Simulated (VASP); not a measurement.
# Ti3As (Pm-3n) in VASP: single point with PBEsol

Aim: the single point of Ti3As with PBEsol.

Everything below comes from runs of VASP 6.6.1. Logs are shortened: lines on timing, memory, paths and dates and some standing lists are left out, and cuts for length are marked.

## Step 1: The cell of the first run

The structure is cubic, space group Pm-3n (No. 223). The conventional cell has a = 5.022 Å, b = 5.022 Å, c = 5.022 Å, α = 90.00°, β = 90.00°, γ = 90.00°. Ti (site symmetry -4m2) has 10 Ti at 2.51 to 3.08 Å and 4 As at 2.81 Å within 3.3 Å. Within 3.7 Å of As (site symmetry m-3) lie 12 Ti at 2.81 Å.

## Step 2: Single point, PBEsol

The input, INCAR:

```
SYSTEM = Ti3As
ALGO = Normal
EDIFF = 1E-6
ENCUT = 500
GGA = PS
GGA_COMPAT = .False.
ISIF = 2
ISMEAR = -1
LASPH = .True.
LCHARG = .False.
LREAL = .False.
LWAVE = .False.
NBANDS = 51
NELM = 120
PREC = Accurate
SIGMA = 0.05
```

The input, KPOINTS:

```
k-points
0
Gamma
  5 5 5
  0 0 0
```

The input, POSCAR:

```
Ti3As
1.0
    5.0217650000      0.0000000000      0.0000000000
    0.0000000000      5.0217650000      0.0000000000
    0.0000000000      0.0000000000      5.0217650000
Ti As
6 2
Direct
    0.5000000000      0.2500000000      0.0000000000
    0.5000000000      0.7500000000      0.0000000000
    0.2500000000      0.0000000000      0.5000000000
    0.7500000000      0.0000000000      0.5000000000
    0.0000000000      0.5000000000      0.2500000000
    0.0000000000      0.5000000000      0.7500000000
    0.5000000000      0.5000000000      0.5000000000
    0.0000000000      0.0000000000      0.0000000000
```

Potentials or basis: VASP PAW PBE potentials, release 64 (Ti_sv, As).

On the command line:

```
$ cat potpaw_PBE.64/Ti_sv/POTCAR potpaw_PBE.64/As/POTCAR > POTCAR
$ mpirun -np 1 vasp_std > vasp.out
```

OUTCAR:

```text
SYSTEM = Ti3As
   EDIFF = 1E-6
   ENCUT = 500
   GGA = PS
   ISIF = 2
   ISMEAR = -1
   LASPH = .True.
   LREAL = .False.
   NELM = 120
   PREC = Accurate

 ion  position               nearest neighbor table
   1  0.500  0.250  0.000-   2 2.51   2 2.51   8 2.81   7 2.81   7 2.81   8 2.81
   2  0.500  0.750  0.000-   1 2.51   1 2.51   8 2.81   7 2.81   7 2.81   8 2.81
   3  0.250  0.000  0.500-   4 2.51   4 2.51   8 2.81   8 2.81   7 2.81   7 2.81
   4  0.750  0.000  0.500-   3 2.51   3 2.51   8 2.81   8 2.81   7 2.81   7 2.81
   5  0.000  0.500  0.250-   6 2.51   6 2.51   8 2.81   7 2.81   8 2.81   7 2.81
   6  0.000  0.500  0.750-   5 2.51   5 2.51   8 2.81   7 2.81   8 2.81   7 2.81
   7  0.500  0.500  0.500-   1 2.81   2 2.81   3 2.81   4 2.81   5 2.81   6 2.81   1 2.81   2 2.81
                             3 2.81   4 2.81   5 2.81   6 2.81
   8  0.000  0.000  0.000-   1 2.81   2 2.81   3 2.81   4 2.81   5 2.81   6 2.81   3 2.81   4 2.81
                             5 2.81   6 2.81   1 2.81   2 2.81

  LATTYP: Found a simple cubic cell.
 ALAT       =     5.0217650000

  Lattice vectors:

 A1 = (   5.0217650000,   0.0000000000,   0.0000000000)
 A2 = (   0.0000000000,   5.0217650000,   0.0000000000)
 A3 = (   0.0000000000,   0.0000000000,   5.0217650000)

Analysis of symmetry for initial positions (statically):
=====================================================================
 Subroutine PRICEL returns:
 Original cell was already a primitive cell.

 Routine SETGRP: Setting up the symmetry group for a
 simple cubic supercell.

 Subroutine GETGRP returns: Found 48 space group operations
 (whereof 24 operations were pure point group operations)
 out of a pool of 48 trial point group operations.

The static configuration has the point symmetry T_h .
 The point group associated with its full space group is O_h .

Analysis of symmetry for dynamics (positions and initial velocities):
=====================================================================
 Subroutine PRICEL returns:
 Original cell was already a primitive cell.

 Routine SETGRP: Setting up the symmetry group for a
 simple cubic supercell.

 Subroutine GETGRP returns: Found 48 space group operations
 (whereof 24 operations were pure point group operations)
 out of a pool of 48 trial point group operations.

The dynamic configuration has the point symmetry T_h .
 The point group associated with its full space group is O_h .

 Subroutine INISYM returns: Found 48 space group operations
[... 99 lines left out ...]
   NFREE  =      0    steps in history (QN), initial steepest desc. (CG)
   ISIF   =      2    stress and relaxation
   ISYM   =      2    0-nonsym 1-usesym 2-fastsym
   POTIM  = 0.5000    time-step for ionic-motion
   TEBEG  =    0.0;   TEEND  =   0.0 temperature during run
   PSTRESS=    0.0 pullay stress
   NELECT =      82.0000    total number of electrons
   NUPDOWN=      -1.0000    fix difference up-down
   EMIN   =  10.00;   EMAX   =-10.00  energy-range for DOS
   EFERMI =   0.00;   METHOD = LEGACY
   ISMEAR =    -1;   SIGMA  =   0.05  broadening in eV -4-tet -1-fermi 0-gaus
   EFERMI_NEDOS =   21; number of points for ismear=-14 and -15
   IALGO  =     38    algorithm
   IMIX   =      4    mixing-type and parameters
     AMIX     =   0.40;   BMIX     =  1.00
     AMIX_MAG =   1.60;   BMIX_MAG =  1.00
  volume/ion in A,a.u.               =      15.83       106.83
  Fermi-wavevector in a.u.,A,eV,Ry     =   1.416304  2.676426 27.292147  2.005916
  Thomas-Fermi vector in A             =   2.537652
   LORBIT       =      0    0 simple, 1 ext, 2 COOP (PROOUT), +10 PAW based schemes
   GGA     = PS    functional components
   LHFCALC =     F    Hartree Fock is set to
   AEXX    =    0.0000 exact exchange contribution
   IVDW    =     0    specifies the selected vdW correction
   LEPSILON=     F    determine dielectric tensor
   LRPA    =     F    only Hartree local field effects (RPA)
 non-spin polarized calculation
  energy-cutoff  :      500.00
  volume of cell :      126.64
 maximum number of plane-waves:      3229
 NGX is ok and might be reduce to    40
   NGX = 19   NGY = 19   NGZ = 19

 number of electron      81.9999990 magnetization

 Free energy of the ion-electron system (eV)
  ---------------------------------------------------
  ext. energy  EPLUGINS =         0.00000000
  ---------------------------------------------------
  free energy    TOTEN  =       -64.72962978 eV

  energy without entropy =      -64.62621398  energy(sigma->0) =      -64.67792188

 E-fermi :   9.0594     XC(G=0): -11.9598

 val. band max:        9.0246175182   @ k =   0.4000   0.2000   0.2000
 cond. band min:       9.0661280276   @ k =   0.4000   0.2000   0.0000
 fundamental gap:      0.0415105094
 Fermi energy:         9.0594257431

 k-point     1 :       0.0000    0.0000    0.0000
  band No.  band energies     occupation
      1     -47.3000      2.00000
      2     -47.2337      2.00000
      3     -47.2337      2.00000
      4     -47.0504      2.00000
      5     -47.0504      2.00000
      6     -47.0504      2.00000
[... 529 lines left out ...]
     50      11.3709      0.00000
     51      11.3745      0.00000

------------------------ aborting loop because EDIFF is reached ----------------------------------------

  FORCE on cell =-STRESS in cart. coord.  units (eV):
  Direction    XX          YY          ZZ          XY          YZ          ZX
  --------------------------------------------------------------------------------------
  -------------------------------------------------------------------------------------
  Total       -3.9475118     -3.9475118     -3.9475118      0.0000000      0.0000000      0.0000000
  in kB      -49.9418775    -49.9418775    -49.9418775      0.0000000      0.0000000      0.0000000
  external PRESSURE =     -49.9418775 kB  Pullay stress =       0.0000000 kB

 VOLUME and BASIS-vectors are now :
 -----------------------------------------------------------------------------
  energy-cutoff  :      500.00
  volume of cell :      126.64
      direct lattice vectors                 reciprocal lattice vectors
     5.021765000  0.000000000  0.000000000     0.199133173  0.000000000  0.000000000
     0.000000000  5.021765000  0.000000000     0.000000000  0.199133173  0.000000000
     0.000000000  0.000000000  5.021765000     0.000000000  0.000000000  0.199133173

 POSITION                                       TOTAL-FORCE (eV/Angst)
 -----------------------------------------------------------------------------------
      2.51088      1.25544      0.00000         0.000000      0.000000      0.000000
      2.51088      3.76632      0.00000         0.000000     -0.000000     -0.000000
      1.25544      0.00000      2.51088        -0.000000      0.000000      0.000000
      3.76632      0.00000      2.51088         0.000000      0.000000      0.000000
      0.00000      2.51088      1.25544        -0.000000     -0.000000      0.000000
      0.00000      2.51088      3.76632        -0.000000     -0.000000     -0.000000
      2.51088      2.51088      2.51088        -0.000000     -0.000000      0.000000
      0.00000      0.00000      0.00000        -0.000000     -0.000000      0.000000
 -----------------------------------------------------------------------------------
    total drift:                               -0.000000     -0.000000      0.000000

  FREE ENERGIE OF THE ION-ELECTRON SYSTEM (eV)
  ---------------------------------------------------
  free  energy   TOTEN  =       -64.7296297765 eV

  energy  without entropy=      -64.6262139789  energy(sigma->0) =      -64.67792188
```

OSZICAR:

```text
N       E                     dE             d eps       ncg     rms          rms(c)
DAV:   1     0.112151885049E+04    0.11215E+04   -0.39799E+04  1020   0.191E+03
DAV:   2     0.862482916331E+02   -0.10353E+04   -0.10120E+04  1020   0.598E+02
DAV:   3    -0.514909466246E+02   -0.13774E+03   -0.13280E+03  1560   0.190E+02
DAV:   4    -0.693792998803E+02   -0.17888E+02   -0.17627E+02  1560   0.596E+01
DAV:   5    -0.707211131697E+02   -0.13418E+01   -0.13350E+01  1576   0.141E+01    0.238E+01
DAV:   6    -0.647644723396E+02    0.59566E+01   -0.29366E+01  1370   0.350E+01    0.621E+00
DAV:   7    -0.647351500691E+02    0.29322E-01   -0.24783E+00  1440   0.612E+00    0.354E+00
DAV:   8    -0.647262444211E+02    0.89056E-02   -0.40208E-01  1493   0.272E+00    0.101E+00
DAV:   9    -0.647279627289E+02   -0.17183E-02   -0.80513E-02  1384   0.143E+00    0.611E-01
DAV:  10    -0.647296575566E+02   -0.16948E-02   -0.24748E-02  1349   0.106E+00    0.633E-02
DAV:  11    -0.647296412880E+02    0.16269E-04   -0.95408E-04  1424   0.216E-01    0.433E-02
DAV:  12    -0.647296290388E+02    0.12249E-04   -0.12745E-04  1512   0.525E-02    0.193E-02
DAV:  13    -0.647296297765E+02   -0.73767E-06   -0.97711E-06  1104   0.194E-02
   1 F= -.64729630E+02 E0= -.64677922E+02  d E =-.103416E+00
```

stdout:

```text
POSCAR found type information on POSCAR TiAs
 POSCAR found :  2 types and       8 ions
 scaLAPACK will be used
 -----------------------------------------------------------------------------
|                                                                             |
|                                                                             |
|     You enforced a specific xc type in the INCAR file but a different       |
|     I HOPE YOU KNOW WHAT YOU ARE DOING!                                     |
|                                                                             |
 -----------------------------------------------------------------------------

 LDA part: xc-table for (Slater+PW92), standard interpolation
 POSCAR, INCAR and KPOINTS ok, starting setup
 FFT: planning ... GRIDC
 FFT: planning ... GRID_SOFT
 FFT: planning ... GRID
 WAVECAR not read
 entering main loop
```

Wall time 50 s (1 thread of Intel Xeon (Emerald Rapids), shared host); peak memory 0.26 GiB.

Results:

```yaml
Free_energy: -64.7296 eV
Pressure: -5.0 GPa
Band_gap_on_the_k_mesh: zero (bands 41 and 42 overlap by 0.52 eV)
```

Levels at points of the mesh, in eV from the Fermi level:
```tsv
k point	band 37	band 38	band 39	band 40	band 41	band 42	band 43	band 44	band 45	band 46
(0.00, 0.00, 0.00)	-1.58	-1.58	-0.54	-0.27	-0.27	-0.27	0.36	0.36	0.41	2.39
```

Caveat: the cell stands under tension; the PAW data sets were made with another functional, which shifts forces and pressure a little.

The gap in the log of VASP goes by the Fermi energy; the results here count the filled bands.